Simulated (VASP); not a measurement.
# Mn3O4 (Hausmannite) with PBEsol + U: from relaxation to properties, part 4 of 6

What structure and properties does PBEsol + U give Mn3O4 (Hausmannite), and how near are they to the measured ones? The start is a cell from a database of measured crystal structures.

VASP 6.6.1; PBEsol, DFT+U (Mn d 4 eV), spin-polarised from a ferromagnetic start; plane waves and PAW (Mn_pv, O).

Still holding for the runs below: The magnetic state follows from one typed start and may not be the lowest.

So far, gap on the k-mesh (eV): step 2 (full relaxation (PBEsol + U)) 0.661. The relaxed cell has a = 5.826, c = 9.414 Å (conventional setting).

### 4. Single point with fields (PBEsol + U) (continued)

OUTCAR, selected parts (step 4):

```text
 Found     40 irreducible k-points:

   k-points           NKPTS =     40   k-points in BZ     NKDIM =     40   number of bands    NBANDS=    104

   NELECT =     126.0000    total number of electrons

atom =   1  type =  1  l = 2

 onsite density matrix

spin component  1

  0.9371 -0.0000  0.0000 -0.0000  0.0000
 -0.0000  0.9365 -0.0000  0.0000  0.0000
  0.0000 -0.0000  0.9436  0.0000 -0.0000
 -0.0000  0.0000  0.0000  0.9365 -0.0000
  0.0000  0.0000 -0.0000 -0.0000  0.9537

spin component  2

  0.0194  0.0000  0.0000  0.0000  0.0000
  0.0000  0.0651  0.0000  0.0000 -0.0000
  0.0000  0.0000  0.0235  0.0000  0.0000
  0.0000  0.0000  0.0000  0.0651  0.0000
  0.0000 -0.0000  0.0000  0.0000  0.0567

 occupancies and eigenvectors

  o =  0.0194  v =  0.0000  0.0000  0.0000  0.0000  0.0000  1.0000  0.0000  0.0000  0.0000  0.0000      0.0000  0.0000  0.0000  0.0000  0.0000  0.0000  0.0000  0.0000  0.0000  0.0000
  o =  0.0235  v =  0.0000  0.0000  0.0000  0.0000  0.0000  0.0000 -0.0000  1.0000 -0.0000 -0.0000      0.0000  0.0000  0.0000  0.0000  0.0000  0.0000  0.0000  0.0000  0.0000  0.0000
  o =  0.0567  v =  0.0000  0.0000  0.0000  0.0000  0.0000  0.0000 -0.0000 -0.0000  0.0000 -1.0000      0.0000  0.0000  0.0000  0.0000  0.0000  0.0000  0.0000  0.0000  0.0000  0.0000
  o =  0.0651  v =  0.0000  0.0000  0.0000  0.0000  0.0000  0.0000 -0.0145 -0.0000  0.9999  0.0000      0.0000  0.0000  0.0000  0.0000  0.0000  0.0000  0.0000  0.0000  0.0000  0.0000
  o =  0.0651  v =  0.0000  0.0000  0.0000  0.0000  0.0000  0.0000  0.9999  0.0000  0.0145 -0.0000      0.0000  0.0000  0.0000  0.0000  0.0000  0.0000  0.0000  0.0000  0.0000  0.0000
  o =  0.9365  v =  0.0000 -0.9923 -0.0000  0.1235  0.0000  0.0000  0.0000  0.0000  0.0000  0.0000      0.0000  0.0000  0.0000  0.0000  0.0000  0.0000  0.0000  0.0000  0.0000  0.0000
  o =  0.9365  v =  0.0000 -0.1235 -0.0000 -0.9923 -0.0000  0.0000  0.0000  0.0000  0.0000  0.0000      0.0000  0.0000  0.0000  0.0000  0.0000  0.0000  0.0000  0.0000  0.0000  0.0000
  o =  0.9371  v =  1.0000  0.0000  0.0000  0.0000  0.0000  0.0000  0.0000  0.0000  0.0000  0.0000      0.0000  0.0000  0.0000  0.0000  0.0000  0.0000  0.0000  0.0000  0.0000  0.0000
  o =  0.9436  v =  0.0000 -0.0000  1.0000  0.0000  0.0000  0.0000  0.0000  0.0000  0.0000  0.0000      0.0000  0.0000  0.0000  0.0000  0.0000  0.0000  0.0000  0.0000  0.0000  0.0000
  o =  0.9537  v =  0.0000 -0.0000  0.0000  0.0000 -1.0000  0.0000  0.0000  0.0000  0.0000  0.0000      0.0000  0.0000  0.0000  0.0000  0.0000  0.0000  0.0000  0.0000  0.0000  0.0000

atom =   2  type =  1  l = 2

 onsite density matrix

spin component  1

  0.9371 -0.0000  0.0000 -0.0000  0.0000
 -0.0000  0.9365 -0.0000  0.0000 -0.0000
  0.0000 -0.0000  0.9436 -0.0000 -0.0000
 -0.0000  0.0000 -0.0000  0.9365 -0.0000
  0.0000 -0.0000 -0.0000 -0.0000  0.9537

spin component  2

  0.0194  0.0000  0.0000  0.0000  0.0000
  0.0000  0.0651  0.0000  0.0000  0.0000
  0.0000  0.0000  0.0235  0.0000  0.0000
  0.0000  0.0000  0.0000  0.0651  0.0000
  0.0000  0.0000  0.0000  0.0000  0.0567

 occupancies and eigenvectors

  o =  0.0194  v =  0.0000  0.0000  0.0000  0.0000  0.0000  1.0000  0.0000  0.0000  0.0000  0.0000      0.0000  0.0000  0.0000  0.0000  0.0000  0.0000  0.0000  0.0000  0.0000  0.0000
  o =  0.0235  v =  0.0000  0.0000  0.0000  0.0000  0.0000  0.0000  0.0000  1.0000  0.0000 -0.0000      0.0000  0.0000  0.0000  0.0000  0.0000  0.0000  0.0000  0.0000  0.0000  0.0000
  o =  0.0567  v =  0.0000  0.0000  0.0000  0.0000  0.0000  0.0000  0.0000 -0.0000  0.0000 -1.0000      0.0000  0.0000  0.0000  0.0000  0.0000  0.0000  0.0000  0.0000  0.0000  0.0000
  o =  0.0651  v =  0.0000  0.0000  0.0000  0.0000  0.0000  0.0000  0.9906 -0.0000 -0.1367  0.0000      0.0000  0.0000  0.0000  0.0000  0.0000  0.0000  0.0000  0.0000  0.0000  0.0000
  o =  0.0651  v =  0.0000  0.0000  0.0000  0.0000  0.0000  0.0000  0.1367 -0.0000  0.9906  0.0000      0.0000  0.0000  0.0000  0.0000  0.0000  0.0000  0.0000  0.0000  0.0000  0.0000
  o =  0.9365  v =  0.0000 -0.6477 -0.0000  0.7619 -0.0000  0.0000  0.0000  0.0000  0.0000  0.0000      0.0000  0.0000  0.0000  0.0000  0.0000  0.0000  0.0000  0.0000  0.0000  0.0000
  o =  0.9365  v =  0.0000 -0.7619  0.0000 -0.6477 -0.0000  0.0000  0.0000  0.0000  0.0000  0.0000      0.0000  0.0000  0.0000  0.0000  0.0000  0.0000  0.0000  0.0000  0.0000  0.0000
  o =  0.9371  v =  1.0000  0.0000  0.0000  0.0000  0.0000  0.0000  0.0000  0.0000  0.0000  0.0000      0.0000  0.0000  0.0000  0.0000  0.0000  0.0000  0.0000  0.0000  0.0000  0.0000
  o =  0.9436  v =  0.0000 -0.0000 -1.0000 -0.0000  0.0000  0.0000  0.0000  0.0000  0.0000  0.0000      0.0000  0.0000  0.0000  0.0000  0.0000  0.0000  0.0000  0.0000  0.0000  0.0000
  o =  0.9537  v =  0.0000  0.0000 -0.0000  0.0000 -1.0000  0.0000  0.0000  0.0000  0.0000  0.0000      0.0000  0.0000  0.0000  0.0000  0.0000  0.0000  0.0000  0.0000  0.0000  0.0000

atom =   3  type =  1  l = 2

 onsite density matrix

spin component  1

  0.5182  0.0000  0.0000 -0.0141  0.0000
  0.0000  0.9547  0.0019 -0.0000  0.0006
  0.0000  0.0019  0.9797  0.0000  0.0018
 -0.0141 -0.0000  0.0000  0.9526 -0.0000
  0.0000  0.0006  0.0018 -0.0000  0.9637

spin component  2

  0.2435  0.0000  0.0000  0.0085 -0.0000
  0.0000  0.0424  0.0021  0.0000  0.0010
  0.0000  0.0021  0.1159 -0.0000  0.0089
[...]
o =  0.9801  v = -0.0000  0.0783 -0.9904 -0.0000 -0.1139  0.0000  0.0000  0.0000  0.0000  0.0000      0.0000  0.0000  0.0000  0.0000  0.0000  0.0000  0.0000  0.0000  0.0000  0.0000

atom =   6  type =  1  l = 2

 onsite density matrix

spin component  1

  0.5182 -0.0141 -0.0000  0.0000 -0.0000
 -0.0141  0.9526  0.0000 -0.0000  0.0000
 -0.0000  0.0000  0.9797  0.0019 -0.0018
  0.0000 -0.0000  0.0019  0.9547 -0.0006
 -0.0000  0.0000 -0.0018 -0.0006  0.9637

spin component  2

  0.2435  0.0085  0.0000 -0.0000  0.0000
  0.0085  0.0374 -0.0000 -0.0000 -0.0000
  0.0000 -0.0000  0.1159  0.0021 -0.0089
 -0.0000 -0.0000  0.0021  0.0424 -0.0010
  0.0000 -0.0000 -0.0089 -0.0010  0.0554

 occupancies and eigenvectors

  o =  0.0370  v =  0.0000  0.0000  0.0000  0.0000  0.0000 -0.0412  0.9992  0.0000 -0.0000  0.0000      0.0000  0.0000  0.0000  0.0000  0.0000  0.0000  0.0000  0.0000  0.0000  0.0000
  o =  0.0423  v =  0.0000  0.0000  0.0000  0.0000  0.0000  0.0000  0.0000 -0.0214  0.9980  0.0603      0.0000  0.0000  0.0000  0.0000  0.0000  0.0000  0.0000  0.0000  0.0000  0.0000
  o =  0.0542  v =  0.0000  0.0000  0.0000  0.0000  0.0000  0.0000  0.0000 -0.1440  0.0566 -0.9880      0.0000  0.0000  0.0000  0.0000  0.0000  0.0000  0.0000  0.0000  0.0000  0.0000
  o =  0.1172  v =  0.0000  0.0000  0.0000  0.0000  0.0000  0.0000 -0.0000  0.9893  0.0298 -0.1425      0.0000  0.0000  0.0000  0.0000  0.0000  0.0000  0.0000  0.0000  0.0000  0.0000
  o =  0.2438  v =  0.0000  0.0000  0.0000  0.0000  0.0000 -0.9992 -0.0412 -0.0000  0.0000 -0.0000      0.0000  0.0000  0.0000  0.0000  0.0000  0.0000  0.0000  0.0000  0.0000  0.0000
  o =  0.5178  v = -0.9995 -0.0324 -0.0000  0.0000 -0.0000  0.0000  0.0000  0.0000  0.0000  0.0000      0.0000  0.0000  0.0000  0.0000  0.0000  0.0000  0.0000  0.0000  0.0000  0.0000
  o =  0.9531  v =  0.0324 -0.9995 -0.0000  0.0000 -0.0000  0.0000  0.0000  0.0000  0.0000  0.0000      0.0000  0.0000  0.0000  0.0000  0.0000  0.0000  0.0000  0.0000  0.0000  0.0000
  o =  0.9546  v =  0.0000  0.0000 -0.0732  0.9962  0.0477  0.0000  0.0000  0.0000  0.0000  0.0000      0.0000  0.0000  0.0000  0.0000  0.0000  0.0000  0.0000  0.0000  0.0000  0.0000
  o =  0.9635  v =  0.0000  0.0000 -0.1172  0.0389 -0.9923  0.0000  0.0000  0.0000  0.0000  0.0000      0.0000  0.0000  0.0000  0.0000  0.0000  0.0000  0.0000  0.0000  0.0000  0.0000
  o =  0.9801  v =  0.0000 -0.0000  0.9904  0.0783 -0.1139  0.0000  0.0000  0.0000  0.0000  0.0000      0.0000  0.0000  0.0000  0.0000  0.0000  0.0000  0.0000  0.0000  0.0000  0.0000

 E-fermi :   5.3393

 spin component 1
 k-point     1 :       0.0000    0.0000    0.0000
  band No.  band energies     occupation
    ...
     72       4.3142      1.00000
     73       4.8248      1.00000
     74       4.8248      1.00000
     75       4.8484      1.00000
     76       5.0816      1.00000
     77       6.5689      0.00000
     78       6.5689      0.00000
     79       6.7867      0.00000
     80       6.9319      0.00000
     81       7.3673      0.00000
    ...

 k-point     4 :       0.4286    0.0000    0.0000
  band No.  band energies     occupation
    ...
     72       3.9432      1.00000
     73       4.2811      1.00000
     74       4.4205      1.00000
     75       4.5312      1.00000
     76       5.0000      1.00000
     77       6.1200      0.00000
     78       6.3035      0.00000
     79       6.3062      0.00000
     80       6.8183      0.00000
     81       9.2227      0.00000
    ...

 k-point     6 :       0.2857    0.1429   -0.0000
  band No.  band energies     occupation
    ...
     72       4.0341      1.00000
     73       4.3557      1.00000
     74       4.4452      1.00000
     75       4.6547      1.00000
     76       4.9478      1.00000
     77       6.1799      0.00000
     78       6.3523      0.00000
     79       6.4256      0.00000
     80       6.6705      0.00000
     81       8.8536      0.00000
    ...

 spin component 2
 k-point     1 :       0.0000    0.0000    0.0000
  band No.  band energies     occupation
    ...
     46       2.4639      1.00000
     47       2.4639      1.00000
     48       2.7191      1.00000
     49       2.7191      1.00000
     50       2.9234      1.00000
     51       6.9247      0.00000
     52       7.1996      0.00000
     53       7.6224      0.00000
     54       8.0090      0.00000
     55       8.0488      0.00000
    ...

  Total        0.0324465      0.0324465     -0.0144315      0.0000000      0.0000000      0.0000000
  in kB        0.3253507      0.3253507     -0.1447085      0.0000000      0.0000000      0.0000000
  external PRESSURE =       0.1686643 kB  Pullay stress =       0.0000000 kB

 POSITION                                       TOTAL-FORCE (eV/Angst)
 -----------------------------------------------------------------------------------
      0.00000      0.00000      0.00000        -0.000000      0.000000      0.000000
      0.00000      2.91317      2.35345        -0.000000      0.000000      0.000000
      0.00000      1.45659      5.88363        -0.000000      0.000000      0.000000
      1.45659     -0.00000      3.53018        -0.000000      0.000000      0.000000
      2.91317      1.45659      1.17673        -0.000000      0.000000      0.000000
      1.45659      2.91317     -1.17673        -0.000000      0.000000      0.000000
      0.00000      1.29951      3.61200        -0.000000      0.003364     -0.006654
      1.61366      0.00000      1.25855        -0.003364      0.000000     -0.006654
      2.91317      1.61366     -1.09490        -0.000000     -0.003364     -0.006654
      4.21268      0.00000      1.25855         0.003364      0.000000     -0.006654
      2.91317     -1.29951      3.44835        -0.000000     -0.003364      0.006654
      1.61366      2.91317      1.09490        -0.003364      0.000000      0.006654
      2.91317      1.29951      3.44835        -0.000000      0.003364      0.006654
      1.29951     -0.00000      5.80180         0.003364      0.000000      0.006654
 -----------------------------------------------------------------------------------
    total drift:                                0.000000     -0.000000      0.000000

  FREE ENERGIE OF THE ION-ELECTRON SYSTEM (eV)
  ---------------------------------------------------
  free  energy   TOTEN  =      -111.7541415377 eV

  energy  without entropy=     -111.7541415377  energy(sigma->0) =     -111.75414154

[... 15 parts as in an earlier step ...]

[... 4 further parts left out ...]
```

With spin, VASP writes an ELF for each channel.

This step gave:

```
SCF cycles   : 16
bands        : 104
Fermi energy : 5.339 eV
pressure     : 0.01687 GPa
```

Valence electrons inside each PAW sphere by angular momentum. Sphere charges, by row:

```tsv
atom	s (e)	p (e)	d (e)	tot (e)
Mn1	0.235	6.224	4.916	11.38
Mn2	0.235	6.224	4.916	11.38
Mn3	0.298	6.332	4.838	11.47
Mn4	0.298	6.332	4.838	11.47
Mn5	0.298	6.332	4.838	11.47
Mn6	0.298	6.332	4.838	11.47
O7	1.554	3.461	0	5.015
O8	1.554	3.461	0	5.015
O9	1.554	3.461	0	5.015
O10	1.554	3.461	0	5.015
O11	1.554	3.461	0	5.015
O12	1.554	3.461	0	5.015
O13	1.554	3.461	0	5.015
O14	1.554	3.461	0	5.015
```

Spin density in the ac plane of the conventional cell at fractional y = 0.000, with atoms of Mn and O within 0.2 Å of it.

Ten even steps from '_' (-0.1 e/Å³) to '@' (6.1 e/Å³), each cell a mean:
```
##--________________________..++
..____________________________..
________________________________
________________________________
______________----..____________
____________::##@@==____________
____________..++##--____________
______________....______________
________________________________
________________________________
________________________________
________________________________
________________________________
______----..__________----..____
____::##%%==________::##%%==____
____..++##--________..++##--____
______....____________....______
________________________________
________________________________
________________________________
________________________________
________________________________
--..__________________________--
@@==________________________::##
```
Columns run along a (5.8 Å), rows up along c (9.4 Å), edges of the conventional cell, whose origin can differ from the input's. Atoms in or near the plane, at fractional coordinates: Mn at (0.00, 0.00), Mn at (0.50, 0.75), Mn at (0.25, 0.38), Mn at (0.75, 0.38), O at (0.28, 0.13), O at (0.72, 0.13), O at (0.78, 0.62), O at (0.22, 0.62).

ELF of up spins in the ac plane of the conventional cell at fractional y = 0.000, with atoms of Mn and O within 0.2 Å of it. It is the smooth field of the valence electrons, not physical close to the nuclei.

Ten even steps from '0' (0.02) to '9' (0.81), each cell a mean:
```
0231000000001231
3321000000001233
1110000000000111
0000012222210000
0000123223310000
0001123002311100
0146422102236530
1489952232389962
1686883112696883
1697895102897882
0389973001699861
0134321000134320
0012221000122210
0133232001332320
0131022101310221
0131132101311321
0123331001233310
0011110000111100
0136763002577410
0279997215899940
0289578316868941
2159897215989722
2225985103797322
0222331000242230
```
Columns run along a (5.8 Å), rows up along c (9.4 Å), edges of the conventional cell, whose origin can differ from the input's. Atoms in or near the plane, at fractional coordinates: Mn at (0.00, 0.00), Mn at (0.50, 0.75), Mn at (0.25, 0.38), Mn at (0.75, 0.38), O at (0.28, 0.13), O at (0.72, 0.13), O at (0.78, 0.62), O at (0.22, 0.62).

Valence density in the ac plane of the conventional cell at fractional y = 0.000, with atoms of Mn and O within 0.2 Å of it. It is the smooth field of the valence electrons, not physical close to the nuclei.

Ten even steps from '_' (0 e/Å³) to '@' (15 e/Å³), each cell a mean:
```
##--________________________..**
..____________________________..
________________________________
________________________________
______________--==..____________
____________::%%@@==____________
____________..**##--____________
______....____....______....____
____..==--..__________::==--____
____..==--..__________::==--____
______....______________....____
________________________________
________________________________
______--==..__________--==..____
____::##@@==________::##@@==____
____..**##--________..**##--____
______....____________....______
________________________________
________________________________
______..::..________..::::______
______::++--..______::====..____
______..--::________..::::______
==..__________________________--
@@==________________________::%%
```
Columns run along a (5.8 Å), rows up along c (9.4 Å), edges of the conventional cell, whose origin can differ from the input's. Atoms in or near the plane, at fractional coordinates: Mn at (0.00, 0.00), Mn at (0.50, 0.75), Mn at (0.25, 0.38), Mn at (0.75, 0.38), O at (0.28, 0.13), O at (0.72, 0.13), O at (0.78, 0.62), O at (0.22, 0.62).

In this run the pressure is 0.02 GPa, small enough to go on.

Measured cost of this study's runs, whether or not they are used above (VASP, PBEsol+U, spin-polarised, Mn3O4, 14 atoms, cutoff 520 eV), all on 8 MPI ranks of Intel Xeon Platinum 8375C at 2.90GHz (Ice Lake), shared host:

| run | k-mesh | runs | wall time |
| --- | --- | --- | --- |
| cell relaxation | 7×7×7 | 2 | 4.8 to 35 min each |
| SCF | 7×7×7 | 1 | 6 min |
| SCF and bands | 7×7×7 | 1 | 14 min |
| SCF and DOS | 10×10×10 | 1 | 12 min |

[end of part 4 of 6]

[Lines on the potential files, build, host, timing and source positions are cut from VASP's logs without a mark.]

[Logs are printed without paths, hosts, clocks, repeated set-up lines and the standing remarks that a program may print on its own settings, such as how far it seeks lower states.]

[Hosts, paths, dates, database ids (printed as entryN), source tags and the programs' standing remarks are cut or masked in the printed files.]

[A measured line is paired with the nearest computed mode of its activity, which favours agreement.]

[In band tables of VASP the shares of atoms and orbitals are scaled to a sum of 1 inside the atoms' spheres.]
